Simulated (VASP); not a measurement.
# ScPt (P4mm) in VASP: further runs

ScPt is run at these levels: PBEsol; tasks: single point.

Program: VASP 6.6.1. These are calculated values, not measurements. Logs are shortened: lines on timing, memory, paths and dates and some standing lists are left out, and cuts for length are marked.

**1. The cell of the first run**

It takes space group P4mm (No. 99, tetragonal). The conventional cell has a = 3.270 Å, b = 3.270 Å, c = 3.270 Å, α = 90.00°, β = 90.00°, γ = 90.00°. Sc (site symmetry 4mm) has 8 Pt at 2.75 to 2.92 Å and 6 Sc at 3.27 Å within 3.6 Å. Within 3.6 Å of Pt (site symmetry 4mm) lie 8 Sc at 2.75 to 2.92 Å and 6 Pt at 3.27 Å.

**2. Single point, PBEsol (all Sc atoms moved -0.150 Å, as atom 1 along Cartesian [0 0 1])**

File INCAR:

```
SYSTEM = ScPt
ALGO     = Fast           ! electronic algorithm
EDIFF    = 1E-7           ! SCF threshold, eV
ENCUT    = 520            ! plane-wave cutoff, eV
GGA      = PS             ! functional
ISIF     = 2              ! what is computed and relaxed
ISMEAR   = 0              ! smearing method
LASPH    = .True.         ! aspherical terms in the spheres
LCHARG   = .True.         ! write CHGCAR
LELF     = .True.         ! ELF
LREAL    = .False.        ! projectors in reciprocal space
LVHAR    = .True.       
LWAVE    = .False.        ! write WAVECAR
NBANDS   = 18             ! bands
NELM     = 80             ! most SCF steps
PREC     = Accurate       ! precision mode
SIGMA    = 0.15           ! smearing width, eV
```

File KPOINTS:

```
k-points
0
Gamma
  14 14 14
  0 0 0
```

File POSCAR:

```
ScPt
1.0
    3.2700000000      0.0000000000      0.0000000000
    0.0000000000      3.2700000000      0.0000000000
    0.0000000000      0.0000000000      3.2700000000
Sc Pt
1 1
Direct
    0.5000000000      0.5000000000      0.4541284404
    0.0000000000      0.0000000000      0.0000000000
```

Potentials or basis: VASP PAW PBE potentials, release 64 (Sc_sv, Pt).

The run is started by

```console
> cat potpaw_PBE.64/Sc_sv/POTCAR potpaw_PBE.64/Pt/POTCAR > POTCAR
> mpirun -np 1 vasp_std > vasp.out
```

OUTCAR:

```text
SYSTEM = ScPt
   EDIFF = 1E-7
   ENCUT = 520
   GGA = PS
   ISIF = 2
   ISMEAR = 0
   LASPH = .True.
   LREAL = .False.
   NELM = 80
   PREC = Accurate

 ion  position               nearest neighbor table
   1  0.500  0.500  0.454-   2 2.75   2 2.75   2 2.75   2 2.75   2 2.92   2 2.92   2 2.92   2 2.92

   2  0.000  0.000  0.000-   1 2.75   1 2.75   1 2.75   1 2.75   1 2.92   1 2.92   1 2.92   1 2.92

  LATTYP: Found a simple cubic cell.
 ALAT       =     3.2700000000

  Lattice vectors:

 A1 = (   3.2700000000,   0.0000000000,   0.0000000000)
 A2 = (   0.0000000000,   3.2700000000,   0.0000000000)
 A3 = (   0.0000000000,   0.0000000000,   3.2700000000)

Analysis of symmetry for initial positions (statically):
=====================================================================
 Subroutine PRICEL returns:
 Original cell was already a primitive cell.

 Routine SETGRP: Setting up the symmetry group for a
 simple cubic supercell.

 Subroutine GETGRP returns: Found  8 space group operations
 (whereof  8 operations were pure point group operations)
 out of a pool of 48 trial point group operations.

The static configuration has the point symmetry C_4v.

Analysis of symmetry for dynamics (positions and initial velocities):
=====================================================================
 Subroutine PRICEL returns:
 Original cell was already a primitive cell.

 Routine SETGRP: Setting up the symmetry group for a
 simple cubic supercell.

 Subroutine GETGRP returns: Found  8 space group operations
 (whereof  8 operations were pure point group operations)
 out of a pool of 48 trial point group operations.

The dynamic configuration has the point symmetry C_4v.

 Subroutine INISYM returns: Found  8 space group operations
 (whereof  8 operations are pure point group operations),
 and found     1 'primitive' translations

----------------------------------------------------------------------------------------

                                     Primitive cell

  volume of cell :      34.9658

  direct lattice vectors                    reciprocal lattice vectors
     3.270000000  0.000000000  0.000000000     0.305810398  0.000000000  0.000000000
     0.000000000  3.270000000  0.000000000     0.000000000  0.305810398  0.000000000
     0.000000000  0.000000000  3.270000000     0.000000000  0.000000000  0.305810398

  length of vectors
     3.270000000  3.270000000  3.270000000     0.305810398  0.305810398  0.305810398

  position of ions in fractional coordinates (direct lattice)
     0.500000000  0.500000000  0.454128440
     0.000000000  0.000000000  0.000000000

[... 77 lines left out ...]
   LREAL  =      F    real-space projection
   EDIFFG = 0.1E-05   stopping-criterion for IOM
   NSW    =      0    number of steps for IOM
   IBRION =     -1    ionic relax: 0-MD 1-quasi-New 2-CG
   NFREE  =      0    steps in history (QN), initial steepest desc. (CG)
   ISIF   =      2    stress and relaxation
   ISYM   =      2    0-nonsym 1-usesym 2-fastsym
   POTIM  = 0.5000    time-step for ionic-motion
   TEBEG  =    0.0;   TEEND  =   0.0 temperature during run
   PSTRESS=    0.0 pullay stress
   NELECT =      21.0000    total number of electrons
   NUPDOWN=      -1.0000    fix difference up-down
   EMIN   =  10.00;   EMAX   =-10.00  energy-range for DOS
   EFERMI =   0.00;   METHOD = LEGACY
   ISMEAR =     0;   SIGMA  =   0.15  broadening in eV -4-tet -1-fermi 0-gaus
   EFERMI_NEDOS =   21; number of points for ismear=-14 and -15
   IALGO  =     68    algorithm
   IMIX   =      4    mixing-type and parameters
     AMIX     =   0.40;   BMIX     =  1.00
     AMIX_MAG =   1.60;   BMIX_MAG =  1.00
  volume/ion in A,a.u.               =      17.48       117.98
  Fermi-wavevector in a.u.,A,eV,Ry     =   1.381233  2.610151 25.957245  1.907804
  Thomas-Fermi vector in A             =   2.506036
   LORBIT       =      0    0 simple, 1 ext, 2 COOP (PROOUT), +10 PAW based schemes
   GGA     = PS    functional components
   LHFCALC =     F    Hartree Fock is set to
   AEXX    =    0.0000 exact exchange contribution
   IVDW    =     0    specifies the selected vdW correction
   LEPSILON=     F    determine dielectric tensor
   LRPA    =     F    only Hartree local field effects (RPA)
 non-spin polarized calculation
 RMM-DIIS sequential band-by-band and
 Gauss-broadening in eV      SIGMA  =   0.15
  energy-cutoff  :      520.00
  volume of cell :       34.97
 maximum number of plane-waves:       968
   NGX = 13   NGY = 13   NGZ = 13

 number of electron      20.9999994 magnetization

 Free energy of the ion-electron system (eV)
  ---------------------------------------------------
  ext. energy  EPLUGINS =         0.00000000
  ---------------------------------------------------
  free energy    TOTEN  =       -15.93959407 eV

  energy without entropy =      -15.92784889  energy(sigma->0) =      -15.93372148

 E-fermi :   7.8725     XC(G=0): -12.1064

 val. band max:        7.8376122511   @ k =   0.5000   0.4286   0.0714
 cond. band min:       7.8755942166   @ k =   0.0000   0.0000   0.5000
 fundamental gap:      0.0379819655
 Fermi energy:         7.8724655688

 k-point     1 :       0.0000    0.0000    0.0000
  band No.  band energies     occupation
      1     -41.6718      2.00000
      2     -20.3008      2.00000
      3     -20.2935      2.00000
      4     -20.2935      2.00000
      5      -0.2382      2.00000
      6       2.6204      2.00000
[... 481 lines left out ...]
      5       1.1822      2.00000
      6       3.1472      2.00000
[... 10 lines left out ...]
     17      17.9995      0.00000
     18      18.6037      0.00000

 [... further k-points ...]

------------------------ aborting loop because EDIFF is reached ----------------------------------------

  FORCE on cell =-STRESS in cart. coord.  units (eV):
  Direction    XX          YY          ZZ          XY          YZ          ZX
  --------------------------------------------------------------------------------------
  -------------------------------------------------------------------------------------
  Total       -0.0224809     -0.0224809     -0.0959495      0.0000000      0.0000000     -0.0000000
  in kB       -1.0301018     -1.0301018     -4.3965288      0.0000000      0.0000000     -0.0000000
  external PRESSURE =      -2.1522441 kB  Pullay stress =       0.0000000 kB

 VOLUME and BASIS-vectors are now :
 -----------------------------------------------------------------------------
  energy-cutoff  :      520.00
  volume of cell :       34.97
      direct lattice vectors                 reciprocal lattice vectors
     3.270000000  0.000000000  0.000000000     0.305810398  0.000000000  0.000000000
     0.000000000  3.270000000  0.000000000     0.000000000  0.305810398  0.000000000
     0.000000000  0.000000000  3.270000000     0.000000000  0.000000000  0.305810398

 POSITION                                       TOTAL-FORCE (eV/Angst)
 -----------------------------------------------------------------------------------
      1.63500      1.63500      1.48500        -0.000000      0.000000      0.550014
      0.00000      0.00000      0.00000         0.000000     -0.000000     -0.550014
 -----------------------------------------------------------------------------------
    total drift:                                0.000000      0.000000     -0.001009

  FREE ENERGIE OF THE ION-ELECTRON SYSTEM (eV)
  ---------------------------------------------------
  free  energy   TOTEN  =       -15.9395940712 eV

  energy  without entropy=      -15.9278488939  energy(sigma->0) =      -15.93372148
```

Run time: 97 s. Hardware: 1 thread of Intel Xeon Platinum 8488C (Sapphire Rapids), shared host; peak memory 0.29 GiB.

Results:

| Quantity | Value |
| --- | --- |
| Free energy | -15.9396 eV |
| Pressure | -0.2 GPa |
| Largest force | 0.550 eV/Å |
| Band gap on the k mesh | zero (an odd number of electrons rules out a gap without spin polarisation) |

Forces on the atoms (eV/Å):
```
Sc   0.000  0.000  0.550
Pt   0.000  0.000 -0.550
```

Caveat: the cell differs from its parent crystal (all Sc atoms moved -0.150 Å, as atom 1 along Cartesian [0 0 1]); the PAW data sets were made with another functional, which shifts forces and pressure a little; spin-orbit coupling is left out, which moves the levels of the heavy elements.

(Continued in part 2 of 2.)
